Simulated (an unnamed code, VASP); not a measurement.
# Cross-check of Al2O3 (partly crystallised Al2O3) between VASP and the unnamed code

Wanted: the spread between two codes on one cell, functional and k mesh. The cell is taken from a series of runs on this material, whose earlier steps may have relaxed, scaled, displaced or heated it; both programs get it as it stands.

Calculated with the unnamed code; plane waves, with VASP 6.6.1 beside it; revPBE.

### 1. The starting structure

The cell holds 155 atoms: 62 Al and 93 O. Cell: a = 11.604 Å, b = 11.604 Å, c = 11.604 Å, α = 90.0°, β = 90.0°, γ = 90.0°. As first built, before any earlier steps moved the atoms or strained the cell (in the runner's words): 155 atoms (62 Al, 93 O) placed at random at 3.36 g/cm^3, melted at 5000 K for 10 ps at fixed volume with the Morse and Coulomb pair potential with partial charges (Pedone, Malavasi, Menziani, Cormack and Segre, J. Phys. Chem. B 110, 11780 (2006)). Quenched from 5000 K to 300 K at 20 K/ps and fixed volume, held 5 ps, then minimised at fixed cell.

### 2. The unnamed code: single point, revPBE

The unnamed code runs on its default PAW (the set named soft_2) files.

A single point takes one fixed geometry, so differences don't come from the geometry; what else differs is listed under the comparison.

Contents of input.yaml:

```yaml
crystal:
  lattice:
    - [11.6041, 0.0, 0.0]
    - [0.0, 11.6041, 0.0]
    - [0.0, 0.0, 11.6041]
  atoms:
    - { symbol: Al, position: [0.65905, 0.28686, 0.49768] }
    - { symbol: Al, position: [0.75342, 0.20954, 0.99272] }
    - { symbol: Al, position: [0.77887, 0.02345, 0.84738] }
    - { symbol: Al, position: [0.65857, 0.9805, 0.10159] }
    - { symbol: Al, position: [0.0204, 0.38629, 0.57222] }
    - { symbol: Al, position: [0.46616, 0.51936, 0.71931] }
    - { symbol: Al, position: [0.5046, 0.2533, 0.9122] }
    - { symbol: Al, position: [0.21457, 0.8405, 0.96596] }
    - { symbol: Al, position: [0.18133, 0.29794, 0.23185] }
    - { symbol: Al, position: [0.00228, 0.88643, 0.48878] }
    - { symbol: Al, position: [0.97492, 0.10814, 0.18178] }
    - { symbol: Al, position: [0.75371, 0.01024, 0.60256] }
    - { symbol: Al, position: [0.99508, 0.9475, 0.76941] }
    - { symbol: Al, position: [0.25883, 0.37892, 0.65564] }
    - { symbol: Al, position: [0.27641, 0.11662, 0.80778] }
    - { symbol: Al, position: [0.35954, 0.98478, 0.5656] }
    - { symbol: Al, position: [0.20026, 0.84623, 0.69234] }
    - { symbol: Al, position: [0.41668, 0.99992, 0.02444] }
    - { symbol: Al, position: [0.88467, 0.68029, 0.38138] }
    - { symbol: Al, position: [0.09216, 0.47024, 0.8874] }
    - { symbol: Al, position: [0.43237, 0.75986, 0.88083] }
    - { symbol: Al, position: [0.81292, 0.25532, 0.71261] }
    - { symbol: Al, position: [0.92303, 0.14176, 0.4546] }
    - { symbol: Al, position: [0.48712, 0.52717, 0.96369] }
    - { symbol: Al, position: [0.59977, 0.86982, 0.4744] }
    - { symbol: Al, position: [0.49987, 0.23089, 0.16769] }
    - { symbol: Al, position: [0.05572, 0.50989, 0.23748] }
    - { symbol: Al, position: [0.47056, 0.2293, 0.64893] }
    - { symbol: Al, position: [0.70461, 0.54868, 0.55101] }
    - { symbol: Al, position: [0.23656, 0.496, 0.41599] }
[... 119 atom lines left out ...]
    - { symbol: O, position: [0.64822, 0.28255, 0.88276] }
    - { symbol: O, position: [0.96714, 0.50989, 0.1108] }
    - { symbol: O, position: [0.51394, 0.32036, 0.4516] }
    - { symbol: O, position: [0.5541, 0.5223, 0.57727] }
    - { symbol: O, position: [0.66217, 0.03652, 0.73989] }
    - { symbol: O, position: [0.8398, 0.1659, 0.8377] }
kpoints:
  mp_grid: { grid: [1, 1, 1] }
hamiltonian:
  xc: revpbe
scf:
  occupations: { method: fixed }
output:
  forces: true
  stress: true
  populations: true
  dos:
    method: { smearing: { sigma: 0.1 } }
    de: 0.1
    projected: { site_lists: { Al: [Al], O: [O] } }
  eigenvalues: true
  write_density: true
  write_potential: true
  volumetric_format: npy
  elf: true
```

On the command line:

```bash
> dft run input.yaml --threads 4 --pin off --max-ram 8192MiB --backend cpu --events-out ev --progress --plain --runs-dir out
```

Numbers of over 12 decimals in the logs are rounded to 6 here.

The log of the run:

```text
Engine: dft, aarch64-unknown-linux-gnu
Pseudopotentials: kind: paw
Pseudopotential: Al, paw, valence charge 3, recommended cutoff 420 eV (normal), Al.paw
Pseudopotential: O, paw, valence charge 6, recommended cutoff 420 eV (normal), O.paw
Functional definition: revPBE
  parameter kappa = 1.245
  parameter beta = 0.066725
  exchange = pbe_x(kappa = kappa, mu = beta*pi^2/3)
  correlation = pbe_c(beta = beta)
Crystal: 155 atoms, lattice volume = 1562.552 Å³
Basis set: ecut = 420 eV, 30647 PW (Γ), exchange–correlation on 160×160×160 points (8 copies of the dense FFT grid, shifted against one another)
Bands: 527, of which v1, the nominal top of the filled ones, is band 372 counted from 1 (371 counted from 0)
Symmetry: 1 space group operations
Space group: P1 (ITA 1), of the structure as read, at distance tolerance 1.2e-4 Å
k-points: 1
Non-local potential: Al, projectors of the file, l = 0: 2, l = 1: 2, l = 2: 1
Non-local potential: O, projectors of the file, l = 0: 2, l = 1: 2, l = 2: 1
PAW form: soft (Blöchl's): semilocal exchange-correlation on the pseudo side does not see the compensation charge
PAW frozen core: Al, regenerated for the run's functional, and the local potential with it (the file was generated under x = pbe(κ = 0.804, μ = 0.219515), c = pbe(β = 0.066725))
PAW frozen core: O, regenerated for the run's functional, and the local potential with it (the file was generated under x = pbe(κ = 0.804, μ = 0.219515), c = pbe(β = 0.066725))
PAW one-centre angular grid: Al, 110 points (default); XC on 64 Gauss nodes
PAW one-centre angular grid: O, 110 points (default); XC on 64 Gauss nodes
Initial density: superposition of atomic densities (neutral atoms: chi_scale 0, normalization atom), corrected by the library's trained network
Initial wavefunctions: pseudopotential atomic-orbital guess
Functional: x = revpbe(κ = 1.245, μ = 0.219515), c = pbe(β = 0.066725)
SCF iter   1: F=—  HF=-86536.565623 eV  |F-HF|=—  |Δ(HF+E_count)|=         —  Δρ=3.95e-3  dr2=2.98e-1  ethr=1.77e-3  ⟨swp⟩=5.0  Hψ=1903  notcnv=0  defer=153
preconditioner: auto → Resta (q_TF=auto, 2.411 Å⁻¹)  ε∞=3.6  [insulator: Δε(μ)=3.397 eV  Ē_g=15.790 eV  n_scr=364 (ndim 8)  ℏωp=25.6 eV  f_vac=0.002  ε∞_Penn≈3.6]
SCF iter   2: F=—  HF=-86536.521228 eV  |F-HF|=—  |Δ(HF+E_count)|=   4.44e-2  Δρ=2.03e-3  dr2=4.60e-2  ethr=4.01e-5  ⟨swp⟩=3.0  Hψ=981  notcnv=0  defer=153
SCF iter   3: F=—  HF=-86536.524118 eV  |F-HF|=—  |Δ(HF+E_count)|=   2.89e-3  Δρ=7.88e-4  dr2=1.20e-2  ethr=6.19e-6  ⟨swp⟩=2.0  Hψ=662  notcnv=0  defer=153
SCF iter   4: F=—  HF=-86536.524940 eV  |F-HF|=—  |Δ(HF+E_count)|=   8.22e-4  Δρ=2.18e-4  dr2=6.25e-4  ethr=1.61e-6  ⟨swp⟩=2.0  Hψ=662  notcnv=0  defer=153
SCF iter   5: F=—  HF=-86536.525152 eV  |F-HF|=—  |Δ(HF+E_count)|=   2.13e-4  Δρ=1.37e-4  dr2=2.31e-4  ethr=8.40e-8  ⟨swp⟩=2.0  Hψ=744  notcnv=0  defer=153
SCF iter   6: F=—  HF=-86536.525181 eV  |F-HF|=—  |Δ(HF+E_count)|=   2.87e-5  Δρ=2.37e-5  dr2=8.54e-6  ethr=3.10e-8  ⟨swp⟩=2.0  Hψ=699  notcnv=0  defer=147
SCF iter   7: F=—  HF=-86536.525926 eV  |F-HF|=—  |Δ(HF+E_count)|=   7.44e-4  Δρ=1.83e-5  dr2=4.03e-6  ethr=1.15e-9  ⟨swp⟩=2.0  Hψ=899  notcnv=0  defer=147
SCF iter   8: F=—  HF=-86536.525926 eV  |F-HF|=—  |Δ(HF+E_count)|=   7.46e-7  Δρ=5.20e-6  dr2=3.32e-7  ethr=5.42e-10  ⟨swp⟩=2.0  Hψ=719  notcnv=0  defer=147
SCF iter   9: F=-86536.525927 eV  HF=-86536.525927 eV  |F-HF|=2.95e-8  |Δ(HF+E_count)|=   3.02e-7  Δρ=2.38e-6  dr2=6.97e-8  ethr=1.34e-11  ⟨swp⟩=21.0  Hψ=4606  notcnv=0
SCF 1 converged in 9 iterations: F = -86536.525927 eV  dr2 = 6.97e-8
  greatest PAW one-centre occupation: 0.869 electrons in one spin orbital (limit 2), on the O atom at site 69 (counted from 0), in its partial waves of l = 0
SCF converged after 9 iterations
Free energy (F): -86536.525927 eV
Harris-Foulkes:  -86536.525927 eV  (|F-HF|=2.95e-8)
Internal energy: -86536.525927 eV  (E = F + TS)
E sigma→0 (E₀):  -86536.525927 eV
Fermi energy:    6.663277 eV
--- Per-component energies (eV) ---
  E_band       = -255.459633
  E_kinetic    = 18168.327466
  E_local      = -35520.369702  (includes V_loc(G=0)·N_el)
  E_nonlocal   = 4962.803800
  E_hartree    = 13202.220110
  E_xc         = -9475.639997
  E_vxc        = -10720.871336  (∫ρ·V_xc dr)
  E_paw        = -43936.476396  (= ΣΔE_a)
  E_vpaw       = -3550.015669  (= ΣTr[D̂ρ^β])
  E_aug_tail   = 0.231880  (compensation charges beyond the density's cutoff)
  E_ewald      = -33935.293662
  E_core_change = -2.329426  (= ΣΔE_core)
  E_smearing   = -0.000000  (= −TS)
  E_closure    = 0.000000  (closes the sum)
  Σ components = -86536.525927   (vs F -86536.525927, Δ=0.00e0)
--- Forces (eV/Å), atoms counted from 1 ---
  atom   1  Al    -0.68519143     0.68916844     1.84658928
  atom   2  Al    -0.83034279     1.70167696    -0.68664163
[...]
7.239364      -0.860917       3.307295
       -0.860910       3.207310      -3.354350
        3.307295      -3.354359      -1.976560
  P = ⅓ Tr σ = 2.8234 GPa (28.234 kbar)
--- Band table (eV) ---
  k-point 0: bands = [... 368 lower, 6.3516, 6.3636, 6.6212, 6.6633, 9.9701, 11.4453, 11.5690, 11.7762, ... 151 higher]
--- Löwdin populations: 155 sites ---
  site symbol       q [e]
     0     Al      1.6461
     1     Al      1.6822
     2     Al      1.6779
     3     Al      1.6619
     4     Al      1.6875
     5     Al      1.6843
     6     Al      1.6266
     7     Al      1.7213
     8     Al      1.6392
     9     Al      1.6782
    10     Al      1.6665
    11     Al      1.6920
    12     Al      1.6903
    13     Al      1.6805
    14     Al      1.6697
    15     Al      1.6705
    16     Al      1.7175
    17     Al      1.7130
    18     Al      1.6192
    19     Al      1.6296
    20     Al      1.7453
    21     Al      1.6580
    22     Al      1.6590
    23     Al      1.7187
[...]
147      O      6.8229
   148      O      6.8208
   149      O      6.8134
   150      O      6.8343
   151      O      6.8418
   152      O      6.8191
   153      O      6.8118
   154      O      6.8164
  spilling = 0.008283 (of n_electrons = 744.000000)
```

It took 32 s on 4 threads of Arm Neoverse V2, shared host; peak memory 2.3 GiB.

Reading the cycles: dr2 is the Hartree energy of the density residual (eV), the measure of convergence; HF is the Harris–Foulkes estimate of the energy, which meets the free energy F at convergence.

### 3. VASP: single point, revPBE

The same cell, functional and mesh now go to VASP, with its own data sets.

Lines of VASP's logs that name or quote its potential files are left out.

Contents of INCAR:

```
SYSTEM = Al2O3
PREC = Accurate
ENCUT = 600
EDIFF = 1E-06
NELM = 120
ISMEAR = 0
SIGMA = 0.01
LREAL = Auto
ALGO = Normal
GGA = RE
NBANDS = 480
LORBIT = 11
LWAVE = .FALSE.
LCHARG = .FALSE.
ISIF = 2
LASPH = .TRUE.
GGA_COMPAT = .FALSE.
EFERMI = MIDGAP
```

Contents of POSCAR:

```
Al2O3
1.0
   11.6041000000      0.0000000000      0.0000000000
    0.0000000000     11.6041000000      0.0000000000
    0.0000000000      0.0000000000     11.6041000000
Al O
62 93
Direct
    0.6590500000      0.2868600000      0.4976800000
    0.7534200000      0.2095400000      0.9927200000
    0.7788700000      0.0234500000      0.8473800000
    0.6585700000      0.9805000000      0.1015900000
    0.0204000000      0.3862900000      0.5722200000
    0.4661600000      0.5193600000      0.7193100000
    0.5046000000      0.2533000000      0.9122000000
    0.2145700000      0.8405000000      0.9659600000
    0.1813300000      0.2979400000      0.2318500000
    0.0022800000      0.8864300000      0.4887800000
    0.9749200000      0.1081400000      0.1817800000
    0.7537100000      0.0102400000      0.6025600000
    0.9950800000      0.9475000000      0.7694100000
    0.2588300000      0.3789200000      0.6556400000
    0.2764100000      0.1166200000      0.8077800000
    0.3595400000      0.9847800000      0.5656000000
    0.2002600000      0.8462300000      0.6923400000
    0.4166800000      0.9999200000      0.0244400000
    0.8846700000      0.6802900000      0.3813800000
    0.0921600000      0.4702400000      0.8874000000
    0.4323700000      0.7598600000      0.8808300000
    0.8129200000      0.2553200000      0.7126100000
    0.9230300000      0.1417600000      0.4546000000
    0.4871200000      0.5271700000      0.9636900000
    0.5997700000      0.8698200000      0.4744000000
    0.4998700000      0.2308900000      0.1676900000
    0.0557200000      0.5098900000      0.2374800000
    0.4705600000      0.2293000000      0.6489300000
    0.7046100000      0.5486800000      0.5510100000
    0.2365600000      0.4960000000      0.4159900000
[... 119 atom lines left out ...]
    0.6482200000      0.2825500000      0.8827600000
    0.9671400000      0.5098900000      0.1108000000
    0.5139400000      0.3203600000      0.4516000000
    0.5541000000      0.5223000000      0.5772700000
    0.6621700000      0.0365200000      0.7398900000
    0.8398000000      0.1659000000      0.8377000000
```

Contents of KPOINTS:

```
Automatic mesh
0
Gamma
1 1 1
0 0 0
```

PAW data sets: Al and O (PBE family, release 64).

On the command line:

```bash
> export OMP_NUM_THREADS=3
> mpirun -np 1 vasp_gam
```

The log of the run:

```text
[banner, memory and clock lines left out]
running    1 mpi-ranks, on    1 nodes
[...]
Offloading initialized ...    1 GPUs detected
[...]
|                                                                             |
|               ----> ADVICE to this user running VASP <----                  |
|                                                                             |
|     You enforced a specific xc type in the INCAR file but a different       |
|     [... a line on the potential file left out ...]
|     I HOPE YOU KNOW WHAT YOU ARE DOING!                                     |
|                                                                             |

 LDA part: xc-table for (Slater+PW92), standard interpolation
 POSCAR, INCAR and KPOINTS ok, starting setup
[...]
entering main loop
       N       E                     dE             d eps       ncg     rms          rms(c)
DAV:   1     0.681235558569E+04    0.68124E+04   -0.47854E+05   976   0.173E+03
DAV:   2    -0.633201538784E+03   -0.74456E+04   -0.71836E+04  1184   0.383E+02
DAV:   3    -0.121496746526E+04   -0.58177E+03   -0.57733E+03  1144   0.111E+02
DAV:   4    -0.122520478373E+04   -0.10237E+02   -0.10197E+02  1120   0.162E+01
[...]
DAV:  16    -0.107559802857E+04   -0.99753E-05   -0.57196E-05  1088   0.174E-02    0.671E-03
DAV:  17    -0.107559802978E+04   -0.12129E-05   -0.13263E-05  1144   0.768E-03    0.753E-03
DAV:  18    -0.107559802947E+04    0.30665E-06   -0.48394E-06  1000   0.463E-03
   1 F= -.10755980E+04 E0= -.10755980E+04  d E =0.000000E+00
```

OUTCAR, selected parts (step 3):

```text
  FREE ENERGIE OF THE ION-ELECTRON SYSTEM (eV)
  ---------------------------------------------------
  free  energy   TOTEN  =     -1075.5980294746 eV

  energy  without entropy=    -1075.5980294746  energy(sigma->0) =    -1075.59802947
```

The run ends at a pressure of 2.12 GPa, with forces up to 6.5 eV/Å.

### 4. Differences

Known differences besides the potentials themselves: fixed occupations in the unnamed code, narrow Gaussian smearing in VASP; the cutoff is 420 eV in the unnamed code and 600 eV in VASP (PREC = Accurate, projectors in real space); the unnamed code makes its cores anew for this functional, VASP keeps those of its PBE data sets. Total energies have different zeros and are not compared.

Both answers:

```tsv
quantity	unnamed code	VASP	difference
pressure (GPa)	2.82	2.12	+0.71
gap on the k mesh (eV)	3.307	3.300	+0.007
```

Forces on 7 of the 155 atoms, those with the largest forces and the largest differences (eV/Å; atoms numbered as in POSCAR):

```tsv
atom	unnamed code x, y, z	VASP x, y, z
Al34	1.937, 4.153, 0.730	1.928, 4.193, 0.724
Al40	3.591, -0.274, 1.818	3.608, -0.270, 1.825
Al51	-3.508, -2.319, -0.368	-3.533, -2.329, -0.358
Al55	-4.104, -0.433, -1.680	-4.112, -0.431, -1.668
O70	-2.793, -2.250, 2.227	-2.828, -2.255, 2.244
O109	-0.407, -6.354, -1.254	-0.399, -6.401, -1.268
O130	1.857, 4.591, -0.815	1.875, 4.613, -0.827
```

The forces differ by 11 meV/Å r.m.s., which is 0.9 % of the r.m.s. force of 1.221 eV/Å (both taken over all components). A gap on the mesh is an upper bound, since the band edges may lie between its points.

### 5. Results

| Property | Result |
| --- | --- |
| r.m.s. force difference (single point, revPBE) | 0.88 % of the r.m.s. force |
| difference in pressure (single point, revPBE) | 0.71 GPa |

What this shows: The difference in pressure is 0.71 GPa (single point, revPBE), within the 1 GPa picked in this series as the mark of a large difference. Such differences can come from data sets, numerical settings and the points named under the comparisons, not from the functional's error against experiment.

[Lines on the potential files, build, host, timing and source positions are cut from VASP's logs without a mark.]

[Logs are printed without paths, hosts, clocks, repeated set-up lines and the standing remarks that a program may print on its own settings, such as how far it seeks lower states.]

[Hosts, paths, dates, database ids (printed as entryN), source tags and the programs' standing remarks are cut or masked in the printed files.]

[VASP runs that did not converge can be left out without a line of their own.]
